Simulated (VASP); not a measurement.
# YSe (I4/mmm) in VASP: further runs

The runs below take YSe through single point, with PBEsol.

All numbers are computed with VASP 6.6.1; they aren't measurements. Logs are shortened: lines on timing, memory, paths and dates and some standing lists are left out, and cuts for length are marked.

### Step 1. The cell of the first run

Symmetry: I4/mmm, No. 139, tetragonal system. Conventional cell: a = 4.127 Å, b = 4.127 Å, c = 5.577 Å, α = 90.00°, β = 90.00°, γ = 90.00°. Around Y (site symmetry 4/mmm) lie 6 Se at 2.79 to 2.92 Å. Se (site symmetry 4/mmm) is surrounded by 6 Y at 2.79 to 2.92 Å.

### Step 2. Single point, PBEsol (strain +0.015 along x and y, -0.030 along z, atoms carried along)

File INCAR:

```
SYSTEM = YSe
ALGO     = Normal         ! electronic algorithm
EDIFF    = 1E-7           ! SCF threshold, eV
ENCUT    = 520            ! plane-wave cutoff, eV
GGA      = PS             ! functional
ISIF     = 2              ! what is computed and relaxed
ISMEAR   = 0              ! smearing method
LASPH    = .TRUE.         ! aspherical terms in the spheres
LCHARG   = .FALSE.        ! write CHGCAR
LREAL    = .FALSE.        ! projectors in reciprocal space
LWAVE    = .FALSE.        ! write WAVECAR
NBANDS   = 16             ! bands
NELM     = 100            ! most SCF steps
PREC     = Accurate       ! precision mode
SIGMA    = 0.15           ! smearing width, eV
```

File KPOINTS:

```
k-points
0
G
  14 14 14
  0 0 0
```

File POSCAR:

```
YSe
1.0
    0.0000000000      2.9181250000      2.7887500000
    2.9181250000      0.0000000000      2.7887500000
    2.9181250000      2.9181250000      0.0000000000
Y Se
1 1
Direct
    0.0000000000      0.0000000000      0.0000000000
    0.5000000000      0.5000000000      0.5000000000
```

Potentials or basis: VASP PAW PBE potentials, release 64 (Y_sv, Se).

The run is started by

```bash
cat potpaw_PBE.64/Y_sv/POTCAR potpaw_PBE.64/Se/POTCAR > POTCAR
mpirun -np 1 vasp_std > vasp.out
```

OUTCAR:

```text
SYSTEM = YSe
   EDIFF = 1E-7
   ENCUT = 520
   GGA = PS
   ISIF = 2
   ISMEAR = 0
   LASPH = .TRUE.
   LREAL = .FALSE.
   NELM = 100
   PREC = Accurate

 ion  position               nearest neighbor table
   1  0.000  0.000  0.000-   2 2.79   2 2.79   2 2.92   2 2.92   2 2.92   2 2.92
   2  0.500  0.500  0.500-   1 2.79   1 2.79   1 2.92   1 2.92   1 2.92   1 2.92

  LATTYP: Found a body centered tetragonal cell.
 ALAT       =     4.1268519517
 C/A-ratio  =     1.3515144389

  Lattice vectors:

 A1 = (   0.0000000000,  -2.9181250000,  -2.7887500000)
 A2 = (   0.0000000000,   2.9181250000,  -2.7887500000)
 A3 = (   2.9181250000,   0.0000000000,   2.7887500000)

Analysis of symmetry for initial positions (statically):
=====================================================================
 Subroutine PRICEL returns:
 Original cell was already a primitive cell.

 Routine SETGRP: Setting up the symmetry group for a
 body centered tetragonal supercell.

 Subroutine GETGRP returns: Found 16 space group operations
 (whereof 16 operations were pure point group operations)
 out of a pool of 16 trial point group operations.

The static configuration has the point symmetry D_4h.

Analysis of symmetry for dynamics (positions and initial velocities):
=====================================================================
 Subroutine PRICEL returns:
 Original cell was already a primitive cell.

 Routine SETGRP: Setting up the symmetry group for a
 body centered tetragonal supercell.

 Subroutine GETGRP returns: Found 16 space group operations
 (whereof 16 operations were pure point group operations)
 out of a pool of 16 trial point group operations.

The dynamic configuration has the point symmetry D_4h.

 Subroutine INISYM returns: Found 16 space group operations
 (whereof 16 operations are pure point group operations),
 and found     1 'primitive' translations

----------------------------------------------------------------------------------------

                                     Primitive cell

  volume of cell :      47.4949

  direct lattice vectors                    reciprocal lattice vectors
     0.000000000  2.918125000  2.788750000    -0.171342900  0.171342900  0.179291797
     2.918125000  0.000000000  2.788750000     0.171342900 -0.171342900  0.179291797
     2.918125000  2.918125000  0.000000000     0.171342900  0.171342900 -0.179291797

  length of vectors
     4.036406828  4.036406828  4.126851952     0.301433786  0.301433786  0.301433786

  position of ions in fractional coordinates (direct lattice)
     0.000000000  0.000000000  0.000000000
     0.500000000  0.500000000  0.500000000

  ion indices of the primitive-cell ions
   primitive index   ion index
                 1           1
                 2           2

----------------------------------------------------------------------------------------

 KPOINTS: k-points

Automatic generation of k-mesh.
 Grid dimensions read from file:
 generate k-points for:   14   14   14

 Generating k-lattice:

  Cartesian coordinates                     Fractional coordinates (reciprocal lattice)
    -0.012238779  0.012238779  0.012806557     0.071428571  0.000000000  0.000000000
     0.012238779 -0.012238779  0.012806557     0.000000000  0.071428571  0.000000000
     0.012238779  0.012238779 -0.012806557     0.000000000  0.000000000  0.071428571

  Length of vectors
     0.021530985  0.021530985  0.021530985

  Shift w.r.t. Gamma in fractional coordinates (k-lattice)
     0.000000000  0.000000000  0.000000000

 Subroutine IBZKPT returns following result:
 ===========================================

 Found    244 irreducible k-points:

 Following reciprocal coordinates:
            Coordinates               Weight
  0.000000  0.000000  0.000000      1.000000
  0.071429  0.000000  0.000000      8.000000
  0.142857  0.000000  0.000000      8.000000
  0.214286  0.000000  0.000000      8.000000
  0.285714  0.000000  0.000000      8.000000
  0.357143 -0.000000  0.000000      8.000000
[... 16 lines left out ...]
  0.214286  0.142857  0.000000      8.000000
  0.285714  0.142857  0.000000      8.000000
 [... further k-points ...]
   k-points           NKPTS =    244   k-points in BZ     NKDIM =    244   number of bands    NBANDS=     16
   number of dos      NEDOS =    301   number of ions     NIONS =      2
   total plane-waves  NPLWV =  28800
   dimension x,y,z NGX =    30 NGY =   30 NGZ =   32
   dimension x,y,z NGXF=    60 NGYF=   60 NGZF=   64
   ions per type =               1   1
   NGX,Y,Z   is equivalent  to a cutoff of  12.36, 12.36, 12.89 a.u.
   NGXF,Y,Z  is equivalent  to a cutoff of  24.71, 24.71, 25.78 a.u.
 SYSTEM =  YSe
   PREC   = accura    normal or accurate (medium, high low for compatibility)
   ISTART =      0    job   : 0-new  1-cont  2-samecut
   ICHARG =      2    charge: 1-file 2-atom 10-const
   ISPIN  =      1    spin polarized calculation?
[... 29 lines left out ...]
   LORBIT       =      0    0 simple, 1 ext, 2 COOP (PROOUT), +10 PAW based schemes
   GGA     = PS    functional components
   LHFCALC =     F    Hartree Fock is set to
   AEXX    =    0.0000 exact exchange contribution
   IVDW    =     0    specifies the selected vdW correction
   LEPSILON=     F    determine dielectric tensor
   LRPA    =     F    only Hartree local field effects (RPA)
 non-spin polarized calculation
 Gauss-broadening in eV      SIGMA  =   0.15
  energy-cutoff  :      520.00
  volume of cell :       47.49
 maximum number of plane-waves:      1307
   NGX = 15   NGY = 15   NGZ = 15

 number of electron      17.0000001 magnetization

 Free energy of the ion-electron system (eV)
  ---------------------------------------------------
  ext. energy  EPLUGINS =         0.00000000
  ---------------------------------------------------
  free energy    TOTEN  =       -14.34297765 eV

  energy without entropy =      -14.33070594  energy(sigma->0) =      -14.33684180

 E-fermi :   5.8338     XC(G=0): -10.3195

 val. band max:        5.8319975519   @ k =  -0.2857   0.2857   0.2143
 cond. band min:       5.8403772163   @ k =  -0.4286   0.1429   0.3571
 fundamental gap:      0.0083796645
 Fermi energy:         5.8338487816

 k-point     1 :       0.0000    0.0000    0.0000
  band No.  band energies     occupation
      1     -37.7306      2.00000
      2     -17.7261      2.00000
      3     -17.7166      2.00000
      4     -17.7166      2.00000
      5      -9.3019      2.00000
      6       2.8075      2.00000
[... 8 lines left out ...]
     15      11.9654      0.00000
     16      17.3972      0.00000

 k-point     2 :       0.0714    0.0000    0.0000
  band No.  band energies     occupation
      1     -37.7299      2.00000
      2     -17.7368      2.00000
      3     -17.7211      2.00000
      4     -17.7179      2.00000
      5      -9.2544      2.00000
      6       2.4699      2.00000
[... 8 lines left out ...]
     15      12.1762      0.00000
     16      16.8072      0.00000

 k-point     3 :       0.1429    0.0000    0.0000
  band No.  band energies     occupation
      1     -37.7277      2.00000
      2     -17.7767      2.00000
      3     -17.7234      2.00000
      4     -17.7217      2.00000
      5      -9.1191      2.00000
      6       1.7067      2.00000
[... 8 lines left out ...]
     15      12.7158      0.00000
     16      15.6957      0.00000

 k-point     4 :       0.2143    0.0000    0.0000
  band No.  band energies     occupation
      1     -37.7245      2.00000
      2     -17.8346      2.00000
      3     -17.7272      2.00000
      4     -17.7252      2.00000
      5      -8.9172      2.00000
      6       0.8743      2.00000
[... 8 lines left out ...]
     15      13.1100      0.00000
     16      15.0696      0.00000
[... 324 lines left out ...]
 k-point    22 :       0.1429    0.1429    0.0000
  band No.  band energies     occupation
      1     -37.7262      2.00000
      2     -17.7837      2.00000
      3     -17.7336      2.00000
      4     -17.7336      2.00000
      5      -9.0345      2.00000
      6       1.2287      2.00000
[... 8 lines left out ...]
     15      13.0599      0.00000
     16      15.6339      0.00000

 k-point    23 :       0.2143    0.1429    0.0000
  band No.  band energies     occupation
      1     -37.7237      2.00000
      2     -17.8206      2.00000
      3     -17.7418      2.00000
      4     -17.7382      2.00000
      5      -8.8954      2.00000
      6       0.7245      2.00000
[... 8 lines left out ...]
     15      13.5359      0.00000
     16      14.8324      0.00000

 k-point    24 :       0.2857    0.1429    0.0000
  band No.  band energies     occupation
      1     -37.7205      2.00000
      2     -17.8709      2.00000
      3     -17.7494      2.00000
      4     -17.7407      2.00000
      5      -8.7209      2.00000
      6       0.2427      2.00000
[... 8 lines left out ...]
     15      13.4678      0.00000
     16      14.0952      0.00000

 [... further k-points ...]

------------------------ aborting loop because EDIFF is reached ----------------------------------------

  FORCE on cell =-STRESS in cart. coord.  units (eV):
  Direction    XX          YY          ZZ          XY          YZ          ZX
  --------------------------------------------------------------------------------------
  -------------------------------------------------------------------------------------
  Total       -1.4192540     -1.4192540      1.1020989      0.0000000      0.0000000     -0.0000000
  in kB      -47.8766042    -47.8766042     37.1778075      0.0000000      0.0000000     -0.0000000
  external PRESSURE =     -19.5251336 kB  Pullay stress =       0.0000000 kB

 VOLUME and BASIS-vectors are now :
 -----------------------------------------------------------------------------
  energy-cutoff  :      520.00
  volume of cell :       47.49
      direct lattice vectors                 reciprocal lattice vectors
     0.000000000  2.918125000  2.788750000    -0.171342900  0.171342900  0.179291797
     2.918125000  0.000000000  2.788750000     0.171342900 -0.171342900  0.179291797
     2.918125000  2.918125000  0.000000000     0.171342900  0.171342900 -0.179291797

 POSITION                                       TOTAL-FORCE (eV/Angst)
 -----------------------------------------------------------------------------------
      0.00000      0.00000      0.00000         0.000000      0.000000     -0.000000
      2.91812      2.91812      2.78875         0.000000      0.000000      0.000000
 -----------------------------------------------------------------------------------
    total drift:                               -0.000000      0.000000      0.000000

  FREE ENERGIE OF THE ION-ELECTRON SYSTEM (eV)
  ---------------------------------------------------
  free  energy   TOTEN  =       -14.3429776547 eV

  energy  without entropy=      -14.3307059367  energy(sigma->0) =      -14.33684180
```

Wall time 78 s (1 thread of Intel Xeon 6975P-C (Granite Rapids), shared host); peak memory 0.36 GiB.

Results:

| Item | Value |
| --- | --- |
| Free energy | -14.3430 eV |
| Pressure | -2.0 GPa |
| Band gap on the k mesh | none (metal or under the smearing width) |

Caveat: the PAW data sets were made with another functional, which shifts forces and pressure a little.

### Step 3. Single point, PBEsol (strain +0.000 along x and y, +0.015 along z, atoms carried along)

File INCAR:

```
SYSTEM = YSe
PREC = Accurate
ENCUT = 520
EDIFF = 1E-6
ISMEAR = 0
SIGMA = 0.15
LREAL = .False.
LASPH = .True.
NELM = 60
ALGO = Normal
ISIF = 2
LWAVE = .False.
LCHARG = .False.
GGA = PS
NBANDS = 16
```

File KPOINTS:

```
Automatic mesh
0
Gamma
  14 14 14
  0 0 0
```

File POSCAR:

```
YSe
1.0
    0.0000000000      2.8750000000      2.9181250000
    2.8750000000      0.0000000000      2.9181250000
    2.8750000000      2.8750000000      0.0000000000
Y Se
1 1
Direct
    0.0000000000      0.0000000000      0.0000000000
    0.5000000000      0.5000000000      0.5000000000
```

Potentials or basis: VASP PAW PBE potentials, release 64 (Y_sv, Se).

The run is started by

```bash
cat potpaw_PBE.64/Y_sv/POTCAR potpaw_PBE.64/Se/POTCAR > POTCAR
mpirun -np 1 vasp_std > vasp.out
```

It took 72 s on 1 thread of Intel Xeon 6975P-C (Granite Rapids), shared host; peak memory 0.35 GiB.

It converged, with:

| Quantity | Value |
| --- | --- |
| Free energy | -14.3626 eV |
| Pressure | -3.5 GPa |
| Band gap on the k mesh | none (metal or under the smearing width) |

Stress tensor (GPa, compression positive):
```
-2.73  0.00  0.00
 0.00 -2.73  0.00
 0.00  0.00 -5.07
```

Levels at points of the mesh, in eV from the Fermi level:
```csv
k point,band 5,band 6,band 7,band 8,band 9,band 10,band 11,band 12,band 13,band 14
"(0.00, 0.00, 0.00)",-15.07,-3.01,-2.99,-2.99,-0.28,-0.16,-0.16,0.38,0.59,0.66
"(0.50, 0.00, 0.00)",-14.07,-6.77,-4.80,-4.80,1.63,2.20,2.24,2.29,5.41,5.53
"(0.50, 0.50, 0.00)",-14.50,-5.47,-3.82,-3.82,-2.09,1.59,2.31,3.09,3.09,3.24
"(0.50, 0.00, 0.50)",-14.48,-5.39,-3.88,-3.87,-2.09,1.63,2.29,3.03,3.13,3.29
```

Caveat: the PAW data sets were made with another functional, which shifts forces and pressure a little.

### Step 4. Single point, PBEsol (strain +0.015 along x and y, -0.015 along z, atoms carried along)

File INCAR:

```
  PREC = Accurate
  ENCUT = 520
  EDIFF = 1E-6
  ISMEAR = 0
  SIGMA = 0.15
  LREAL = F
  LASPH = T
  NELM = 60
  ALGO = Normal
  ISIF = 2
  LWAVE = F
  LCHARG = F
  GGA = PS
  NBANDS = 16
```

File KPOINTS:

```
regular mesh
0
Gamma
  14 14 14
```

File POSCAR:

```
YSe
1.0
    0.0000000000      2.9181250000      2.8318750000
    2.9181250000      0.0000000000      2.8318750000
    2.9181250000      2.9181250000      0.0000000000
Y Se
1 1
Direct
    0.0000000000      0.0000000000      0.0000000000
    0.5000000000      0.5000000000      0.5000000000
```

The run is started by

```bash
cat potpaw_PBE.64/Y_sv/POTCAR potpaw_PBE.64/Se/POTCAR > POTCAR
mpirun -np 1 vasp_std > vasp.out
```

It took 83 s on 1 thread of Intel Xeon 6975P-C (Granite Rapids), shared host; peak memory 0.36 GiB.

It converged, with:

```
Free energy            : -14.3514 eV
Pressure               : -3.3 GPa
Band gap on the k mesh : none (metal or under the smearing width)
```

Stress tensor (GPa, compression positive):
```
-5.04  0.00  0.00
 0.00 -5.04  0.00
 0.00  0.00  0.04
```

Levels at points of the mesh, in eV from the Fermi level:
```tsv
k point	band 6	band 7	band 8	band 9	band 10	band 11	band 12	band 13
(0.00, 0.00, 0.00)	-3.02	-3.02	-2.96	-0.28	-0.28	-0.04	0.28	0.48
(0.50, 0.00, 0.00)	-6.78	-4.81	-4.80	1.63	2.16	2.28	2.31	5.32
(0.50, 0.50, 0.00)	-5.32	-3.94	-3.94	-2.10	1.68	2.25	3.06	3.06
(0.50, 0.00, 0.50)	-5.47	-3.82	-3.81	-2.09	1.55	2.35	3.00	3.17
```

Caveat: the PAW data sets were made with another functional, which shifts forces and pressure a little.

### Step 5. Single point, PBEsol (strain +0.000 along x and y, +0.030 along z, atoms carried along)

File INCAR:

```
SYSTEM = YSe
PREC = Accurate
ENCUT = 520
EDIFF = 1E-6
ISMEAR = 0
SIGMA = 0.15
LREAL = .FALSE.
LASPH = .TRUE.
NELM = 80
ALGO = Normal
ISIF = 2
LWAVE = .FALSE.
LCHARG = .FALSE.
GGA = PS
NBANDS = 16
```

File KPOINTS:

```
regular mesh
0
G
  14 14 14
  0 0 0
```

File POSCAR:

```
YSe
1.0
    0.0000000000      2.8750000000      2.9612500000
    2.8750000000      0.0000000000      2.9612500000
    2.8750000000      2.8750000000      0.0000000000
Y Se
1 1
Direct
    0.0000000000      0.0000000000      0.0000000000
    0.5000000000      0.5000000000      0.5000000000
```

The run is started by

```bash
cat potpaw_PBE.64/Y_sv/POTCAR potpaw_PBE.64/Se/POTCAR > POTCAR
mpirun -np 1 vasp_std > vasp.out
```

It took 60 s on 1 thread of Intel Xeon 6975P-C (Granite Rapids), shared host; peak memory 0.36 GiB.

It converged, with:

```
Free energy            : -14.3352 eV
Pressure               : -4.4 GPa
Band gap on the k mesh : none (metal or under the smearing width)
```

Stress tensor (GPa, compression positive):
```
-2.99  0.00  0.00
 0.00 -2.99  0.00
 0.00  0.00 -7.17
```

Levels at points of the mesh, in eV from the Fermi level:
```csv
k point,band 5,band 6,band 7,band 8,band 9,band 10,band 11,band 12,band 13,band 14
"(0.00, 0.00, 0.00)",-15.03,-3.04,-2.99,-2.99,-0.35,-0.11,-0.11,0.18,0.61,0.72
"(0.50, 0.00, 0.00)",-14.06,-6.72,-4.77,-4.76,1.60,2.14,2.20,2.27,5.28,5.28
"(0.50, 0.50, 0.00)",-14.48,-5.49,-3.78,-3.78,-2.05,1.54,2.25,3.03,3.03,3.12
"(0.50, 0.00, 0.50)",-14.45,-5.35,-3.90,-3.88,-2.05,1.58,2.22,2.91,3.11,3.22
```

Caveat: the PAW data sets were made with another functional, which shifts forces and pressure a little.

### Step 6. Single point, PBEsol (strain +0.030 along x and y, -0.030 along z, atoms carried along)

File INCAR:

```
PREC = Accurate
ENCUT = 520
EDIFF = 1E-7
ISMEAR = 0
SIGMA = 0.15
LREAL = F
LASPH = T
NELM = 80
ALGO = Normal
ISIF = 2
LWAVE = F
LCHARG = F
GGA = PS
NBANDS = 16
```

File KPOINTS:

```
regular mesh
0
Gamma
  14 14 14
```

File POSCAR:

```
YSe
1.0
    0.0000000000      2.9612500000      2.7887500000
    2.9612500000      0.0000000000      2.7887500000
    2.9612500000      2.9612500000      0.0000000000
Y Se
1 1
Direct
    0.0000000000      0.0000000000      0.0000000000
    0.5000000000      0.5000000000      0.5000000000
```

Potentials or basis: VASP PAW PBE potentials, release 64 (Y_sv, Se).

The run is started by

```bash
cat potpaw_PBE.64/Y_sv/POTCAR potpaw_PBE.64/Se/POTCAR > POTCAR
mpirun -np 1 vasp_std > vasp.out
```

Wall time 79 s (1 thread of Intel Xeon 6975P-C (Granite Rapids), shared host); peak memory 0.36 GiB.

It converged, with:

```
Free energy            : -14.2903 eV
Pressure               : -3.7 GPa
Band gap on the k mesh : none (metal or under the smearing width)
```

Stress tensor (GPa, compression positive):
```
-7.08  0.00  0.00
 0.00 -7.08  0.00
 0.00  0.00  2.97
```

Levels at points of the mesh, in eV from the Fermi level:
```
           k point  band 5  band 6  band 7  band 8  band 9  band 10  band 11  band 12  band 13  band 14
(0.00, 0.00, 0.00)  -15.05   -3.04   -3.04   -2.92   -0.35    -0.35    -0.02     0.14     0.40     1.16
(0.50, 0.00, 0.00)  -14.05   -6.73   -4.80   -4.78    1.58     2.06     2.30     2.31     5.11     5.13
(0.50, 0.50, 0.00)  -14.44   -5.19   -4.02   -4.02   -2.07     1.72     2.16     2.97     2.97     3.35
(0.50, 0.00, 0.50)  -14.49   -5.50   -3.77   -3.76   -2.05     1.40     2.40     2.86     3.16     3.16
```

Caveat: the PAW data sets were made with another functional, which shifts forces and pressure a little.

### Step 7. Summary

```tsv
cell	gap on the mesh (eV)	pressure (GPa)
strain +0.015 along x and y, -0.030 along z, atoms carried along	none	-2.0
strain +0.000 along x and y, +0.015 along z, atoms carried along	none	-3.5
strain +0.015 along x and y, -0.015 along z, atoms carried along	none	-3.3
strain +0.000 along x and y, +0.030 along z, atoms carried along	none	-4.4
strain +0.030 along x and y, -0.030 along z, atoms carried along	none	-3.7
```

Alike in all rows: task single point; level PBEsol; potentials or basis VASP PAW PBE potentials, release 64 (Y_sv, Se); no spin polarisation; k mesh 14 × 14 × 14; cutoff (eV) 520; smearing gaussian 0.15 eV.

Caveats: the PAW data sets were made with another functional, which shifts forces and pressure a little.

Total energies depend on the potentials used, so only differences within one code and one set of settings carry meaning.
